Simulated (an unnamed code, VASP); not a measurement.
# Cross-check of CuSnTe2 between VASP and the unnamed code, part 2 of 2

Wanted: the spread between two codes on one cell, functional and k mesh.  The structure shown is the end of the VASP relaxation below.

VASP 6.6.1 and the unnamed code.

So far: Starting point; VASP: relaxation, PBE.

## (3) the unnamed code: single point, PBE

Level of this step: the unnamed code beside VASP: Kohn-Sham DFT, plane waves, PBE (unnamed code).

The unnamed code runs on its default PAW (the set named soft_2) files.

The same cell, functional, mesh and smearing now go to the unnamed code, which takes its cutoff from its data sets.

input.yaml reads:

```yaml
crystal:
  lattice:
    - [4.40991, 0.0, 0.0]
    - [0.0, 6.113668, 0.0]
    - [0.0, 0.0, 21.546773]
  atoms:
    - { symbol: Sn, position: [0.0, 0.766153, 0.34807997] }
    - { symbol: Sn, position: [0.5, 0.2811111, 0.6660457] }
    - { symbol: Te, position: [0.5, 0.459448, 0.34807997] }
    - { symbol: Te, position: [0.0, 0.01875, 0.45763862] }
    - { symbol: Te, position: [0.5, 0.5075034, 0.54406024] }
    - { symbol: Te, position: [0.0, 0.97150402, 0.64739549] }
    - { symbol: Cu, position: [0.5, 0.2394505, 0.45157245] }
    - { symbol: Cu, position: [0.0, 0.73251437, 0.54747465] }
hamiltonian:
  xc: pbe
  pseudopotentials: { kind: paw }
kpoints:
  mp_grid: { grid: [4, 3, 1] }
scf:
  occupations: { method: gaussian, width: 0.05 }
  n_extra_bands: 6
efield:
  axis: 3
  dipole_correction: true
  ramp_width: 0.04
output:
  forces: true
  eigenvalues: true
```

Launch:

```console
$ dft run input.yaml --threads 4 --pin off --max-ram 9216MiB --backend cpu --events-out ev --progress --plain --runs-dir out
```

Numbers of over 12 decimals in the logs are rounded to 6 here.

What it wrote:

```text
scf.n_extra_bands = 6 over 65 filled bands (N_el = 130.0): the run solves 71 bands
Engine: dft, aarch64-unknown-linux-gnu
Pseudopotentials: kind: paw
Pseudopotential: Sn, paw, valence charge 14, recommended cutoff 420 eV (normal), Sn.paw
Pseudopotential: Te, paw, valence charge 16, recommended cutoff 420 eV (normal), Te.paw
Pseudopotential: Cu, paw, valence charge 19, recommended cutoff 420 eV (normal), Cu.paw
Functional definition: PBE
  parameter kappa = 0.804
  parameter beta = 0.066725
  exchange = pbe_x(kappa = kappa, mu = beta*pi^2/3)
  correlation = pbe_c(beta = beta)
Crystal: 8 atoms, lattice volume = 580.917 Å³
Basis set: ecut = 420 eV, 11379 PW (Γ), exchange–correlation on 60×90×300 points (8 copies of the dense FFT grid, shifted against one another)
Bands: 71, of which v1, the nominal top of the filled ones, is band 65 counted from 1 (64 counted from 0)
Symmetry: 2 space group operations
Space group: Pm (ITA 6), of the structure as read, at distance tolerance 8.3e-5 Å
k-points: 6 of 12 (time reversal used)
Non-local potential: Sn, projectors of the file, l = 0: 2, l = 1: 2, l = 2: 2, l = 3: 2
Non-local potential: Te, projectors of the file, l = 0: 2, l = 1: 2, l = 2: 2, l = 3: 2
Non-local potential: Cu, projectors of the file, l = 0: 3, l = 1: 2, l = 2: 3, l = 3: 1
PAW form: soft (Blöchl's): semilocal exchange-correlation on the pseudo side does not see the compensation charge
PAW one-centre angular grid: Sn, 590 points (default); XC on 64 Gauss nodes
PAW one-centre angular grid: Te, 590 points (default); XC on 64 Gauss nodes
PAW one-centre angular grid: Cu, 590 points (default); XC on 64 Gauss nodes
Initial density: superposition of atomic densities (neutral atoms: chi_scale 0, normalization atom), corrected by the library's trained network
Initial wavefunctions: pseudopotential atomic-orbital guess
Functional: x = pbe(κ = 0.804, μ = 0.219515), c = pbe(β = 0.066725)
SCF iter   1: F=—  HF=-53218.970865 eV  |F-HF|=—  |Δ(HF+E_count)|=         —  Δρ=3.06e-3  dr2=1.60e-1  ethr=1.77e-3  p=0.004 e·Å  D=1.14e-3 V/Å  ΔV_dip=-0.02 eV  dr2_dipole=6.89e-3  V_vac-E_F(+/−)=4.67/4.69 eV  ⟨swp⟩=7.7  Hψ=1808  notcnv=0  defer=1
efield: sawtooth ramp at fractional position 0.9871 (placed from the atoms, in the widest stretch of the axis that holds none; the zero of the levels goes with the place), width 0.0400; the density the first Hamiltonian is built on has a dipole p = 0.004 e·Å; the dipole correction subtracts the counter field D = 1.14e-3 V/Å, which shifts the + side's vacuum level by -0.02 eV against the − side's; the planar-averaged density in the ramp window peaks in size at 1.6e-6 e/Å³
preconditioner: auto → LDOS  [insulator: Δε(μ)=0.139 eV  Ē_g=6.017 eV  σ=0.050 eV  W_gap=0.62  n_scr=104 (ndim 8)  ℏωp=11.3 eV  f_vac=0.540  D(μ)=6.09/eV (n_scr^D=22)  ε∞_Penn≈4.5  β→1.0]
SCF iter   2: F=—  HF=-53218.956492 eV  |F-HF|=—  |Δ(HF+E_count)|=   1.44e-2  Δρ=1.08e-3  dr2=1.39e-2  ethr=1.23e-4  p=-0.013 e·Å  D=-4.16e-3 V/Å  ΔV_dip=0.09 eV  dr2_dipole=2.58e-3  V_vac-E_F(+/−)=4.86/4.77 eV  ⟨swp⟩=2.3  Hψ=615  notcnv=0  defer=7
SCF iter   3: F=—  HF=-53218.958274 eV  |F-HF|=—  |Δ(HF+E_count)|=   1.78e-3  Δρ=8.13e-4  dr2=5.90e-3  ethr=1.07e-5  p=-0.013 e·Å  D=-4.19e-3 V/Å  ΔV_dip=0.09 eV  dr2_dipole=1.08e-3  V_vac-E_F(+/−)=4.83/4.74 eV  ⟨swp⟩=2.0  Hψ=640  notcnv=0  defer=7
SCF iter   4: F=—  HF=-53218.958190 eV  |F-HF|=—  |Δ(HF+E_count)|=   8.42e-5  Δρ=6.81e-4  dr2=2.58e-3  ethr=4.54e-6  p=-0.016 e·Å  D=-4.98e-3 V/Å  ΔV_dip=0.11 eV  dr2_dipole=1.38e-4  V_vac-E_F(+/−)=4.84/4.73 eV  ⟨swp⟩=2.0  Hψ=798  notcnv=0  defer=7
SCF iter   5: F=—  HF=-53218.957877 eV  |F-HF|=—  |Δ(HF+E_count)|=   3.13e-4  Δρ=2.64e-4  dr2=6.23e-4  ethr=1.99e-6  p=-0.017 e·Å  D=-5.29e-3 V/Å  ΔV_dip=0.11 eV  dr2_dipole=5.05e-5  V_vac-E_F(+/−)=4.85/4.74 eV  ⟨swp⟩=2.0  Hψ=530  notcnv=0  defer=7
SCF iter   6: F=—  HF=-53218.957850 eV  |F-HF|=—  |Δ(HF+E_count)|=   2.68e-5  Δρ=2.03e-4  dr2=2.29e-4  ethr=4.79e-7  p=-0.018 e·Å  D=-5.46e-3 V/Å  ΔV_dip=0.12 eV  dr2_dipole=8.19e-9  V_vac-E_F(+/−)=4.85/4.74 eV  ⟨swp⟩=2.7  Hψ=662  notcnv=0  defer=7
SCF iter   7: F=—  HF=-53218.957816 eV  |F-HF|=—  |Δ(HF+E_count)|=   3.41e-5  Δρ=1.06e-4  dr2=6.67e-5  ethr=1.76e-7  p=-0.017 e·Å  D=-5.45e-3 V/Å  ΔV_dip=0.12 eV  dr2_dipole=9.37e-7  V_vac-E_F(+/−)=4.85/4.74 eV  ⟨swp⟩=2.0  Hψ=479  notcnv=0  defer=7
SCF iter   8: F=—  HF=-53218.957736 eV  |F-HF|=—  |Δ(HF+E_count)|=   8.00e-5  Δρ=4.99e-5  dr2=1.61e-5  ethr=5.13e-8  p=-0.017 e·Å  D=-5.43e-3 V/Å  ΔV_dip=0.12 eV  dr2_dipole=7.94e-7  V_vac-E_F(+/−)=4.85/4.74 eV  ⟨swp⟩=2.0  Hψ=511  notcnv=0  defer=7
SCF iter   9: F=—  HF=-53218.957743 eV  |F-HF|=—  |Δ(HF+E_count)|=   6.97e-6  Δρ=3.56e-5  dr2=8.06e-6  ethr=1.24e-8  p=-0.017 e·Å  D=-5.44e-3 V/Å  ΔV_dip=0.12 eV  dr2_dipole=4.45e-7  V_vac-E_F(+/−)=4.85/4.74 eV  ⟨swp⟩=2.0  Hψ=527  notcnv=0  defer=7
SCF iter  10: F=—  HF=-53218.957744 eV  |F-HF|=—  |Δ(HF+E_count)|=   5.48e-7  Δρ=1.09e-5  dr2=1.15e-6  ethr=6.20e-9  p=-0.017 e·Å  D=-5.45e-3 V/Å  ΔV_dip=0.12 eV  dr2_dipole=9.18e-8  V_vac-E_F(+/−)=4.85/4.74 eV  ⟨swp⟩=2.0  Hψ=476  notcnv=0  defer=7
SCF iter  11: F=—  HF=-53218.957744 eV  |F-HF|=—  |Δ(HF+E_count)|=   6.94e-7  Δρ=5.99e-6  dr2=2.54e-7  ethr=8.82e-10  p=-0.017 e·Å  D=-5.45e-3 V/Å  ΔV_dip=0.12 eV  dr2_dipole=8.83e-9  V_vac-E_F(+/−)=4.85/4.74 eV  ⟨swp⟩=1.3  Hψ=421  notcnv=0  defer=7
SCF iter  12: F=-53218.957745 eV  HF=-53218.957745 eV  |F-HF|=2.56e-8  |Δ(HF+E_count)|=   2.14e-7  Δρ=1.39e-6  dr2=1.97e-8  ethr=7.69e-11  p=-0.017 e·Å  D=-5.45e-3 V/Å  ΔV_dip=0.12 eV  dr2_dipole=2.50e-10  V_vac-E_F(+/−)=4.85/4.74 eV  ⟨swp⟩=11.7  Hψ=1937  notcnv=0
SCF 1 converged in 12 iterations: F = -53218.957745 eV  dr2 = 1.97e-8
  greatest PAW one-centre occupation: 1.000 electrons in one spin orbital (limit 2), on the Cu atom at site 7 (counted from 0), in its partial waves of l = 0
SCF converged after 12 iterations
Free energy (F): -53218.957745 eV
Harris-Foulkes:  -53218.957745 eV  (|F-HF|=2.56e-8)
Internal energy: -53218.948063 eV  (E = F + TS)
E sigma→0 (E₀):  -53218.952904 eV
Entropy (-TS):   -0.009682 eV (-1.210 meV/atom)
Fermi energy:    0.522163 eV
Dipole field:    D = -0.005438 V/Å  (p = -0.017458 e·Å, saw-weighted, corrected)
Work function:   Φ+ = 4.8529 eV   Φ− = 4.7357 eV
Levels:          The Fermi level and band energies are counted from a zero that moves with the ramp; work functions are not
--- Per-component energies (eV) ---
  E_band       = -3294.933106
  E_kinetic    = 1687.679017
  E_local      = -96462.836721  (includes V_loc(G=0)·N_el)
  E_nonlocal   = -517.175766
  E_hartree    = 47986.902074
  E_xc         = -1435.819553
  E_vxc        = -831.556809  (∫ρ·V_xc dr)
  E_paw        = -30253.213251  (= ΣΔE_a)
  E_vpaw       = -3144.742720  (= ΣTr[D̂ρ^β])
  E_aug_tail   = -0.000203  (compensation charges beyond the density's cutoff)
  E_efield     = 0.000047  (sawtooth field / dipole correction)
  E_vefield    = -0.091735  (∫n·V_field dr)
  E_ewald      = 25775.516293
  E_smearing   = -0.009682  (= −TS)
  E_closure    = -0.000000  (closes the sum)
  Σ components = -53218.957745   (vs F -53218.957745, Δ=0.00e0)
--- Forces (eV/Å), atoms counted from 1 ---
  atom   1  Sn     0.00000000     0.01236800    -0.59908504
  atom   2  Sn     0.00000000     0.01145600    -0.01108849
  atom   3  Te    -0.00000000    -0.19289787     0.16399668
  atom   4  Te     0.00000000     0.06901814     0.45391913
  atom   5  Te     0.00000000     0.02049078    -0.02780918
  atom   6  Te     0.00000000     0.01760745    -0.01223050
  atom   7  Cu     0.00000000     0.04489744     0.00997900
  atom   8  Cu     0.00000000     0.01705597     0.02229496
  max |Σ_I F_I| component: 2.34e-5 eV/Å
--- Band table (eV; the first three rows and the last of 6) ---
  k-point 0: bands = [... 61 lower, -0.5056, -0.0189, 0.8144, 1.0307, 1.2337, 2.2883, 2.6066, 3.0254, ... 2 higher]
  k-point 1: bands = [... 61 lower, -0.0502, -0.0500, 0.4403, 0.4744, 0.8436, 1.8857, 2.3041, 3.3070, ... 2 higher]
  k-point 2: bands = [... 61 lower, -0.5225, -0.4562, -0.0264, 0.2912, 0.9951, 2.5473, 3.0387, 3.1792, ... 2 higher]
  k-point 5: bands = [... 61 lower, -0.7718, -0.2519, -0.2221, 0.2153, 0.4673, 2.8098, 3.1463, 3.3094, ... 2 higher]
```

The job ended after 6.6 s (4 threads of Arm Neoverse V2, shared host; peak memory 1.2 GiB).

Reading the cycles: dr2 is the Hartree energy of the density residual (eV), the measure of convergence; HF is the Harris–Foulkes estimate of the energy, which meets the free energy F at convergence.

## (4) Differences

Known differences besides the PAW data sets themselves: the data sets hold 130 valence electrons in the unnamed code (default PAW (the set named soft_2) files) and 54 in VASP; the cutoff is 420 eV in the unnamed code and 300 eV in VASP (PREC = Normal); VASP leaves aspherical gradient terms in its spheres out (LASPH is not set), the unnamed code keeps them. Total energies have different zeros and are not compared.

Forces (eV/Å; atoms numbered as in POSCAR):

| atom | unnamed code x, y, z | VASP x, y, z |
| --- | --- | --- |
| Sn1 | 0.000, 0.012, -0.599 | 0.000, 0.018, -0.593 |
| Sn2 | 0.000, 0.011, -0.011 | 0.000, 0.025, -0.011 |
| Te3 | 0.000, -0.193, 0.164 | 0.000, -0.188, 0.144 |
| Te4 | 0.000, 0.069, 0.454 | 0.000, 0.067, 0.443 |
| Te5 | 0.000, 0.020, -0.028 | 0.000, 0.015, -0.011 |
| Te6 | 0.000, 0.018, -0.012 | 0.000, 0.015, -0.008 |
| Cu7 | 0.000, 0.045, 0.010 | 0.000, 0.041, 0.025 |
| Cu8 | 0.000, 0.017, 0.022 | 0.000, 0.008, 0.010 |

The forces differ by 8.2 meV/Å r.m.s., which is 5.1 % of the r.m.s. force of 0.16 eV/Å (both taken over all components, held atoms included).

## (5) Outcome

```yaml
r_m_s_force_difference_single_point_pbe: 8.2 meV/Å
```

What this shows: The r.m.s. force difference is 8.2 meV/Å (single point, PBE), within the 12 meV/Å picked in this series as the mark of a large difference. How closely two codes agree says nothing of how well the functional describes the real material.

[Lines on the potential files, build, host, timing and source positions are cut from VASP's logs without a mark.]

[Logs are printed without paths, hosts, clocks, repeated set-up lines and the standing remarks that a program may print on its own settings, such as how far it seeks lower states.]

[Hosts, paths, dates, database ids (printed as entryN), source tags and the programs' standing remarks are cut or masked in the printed files.]
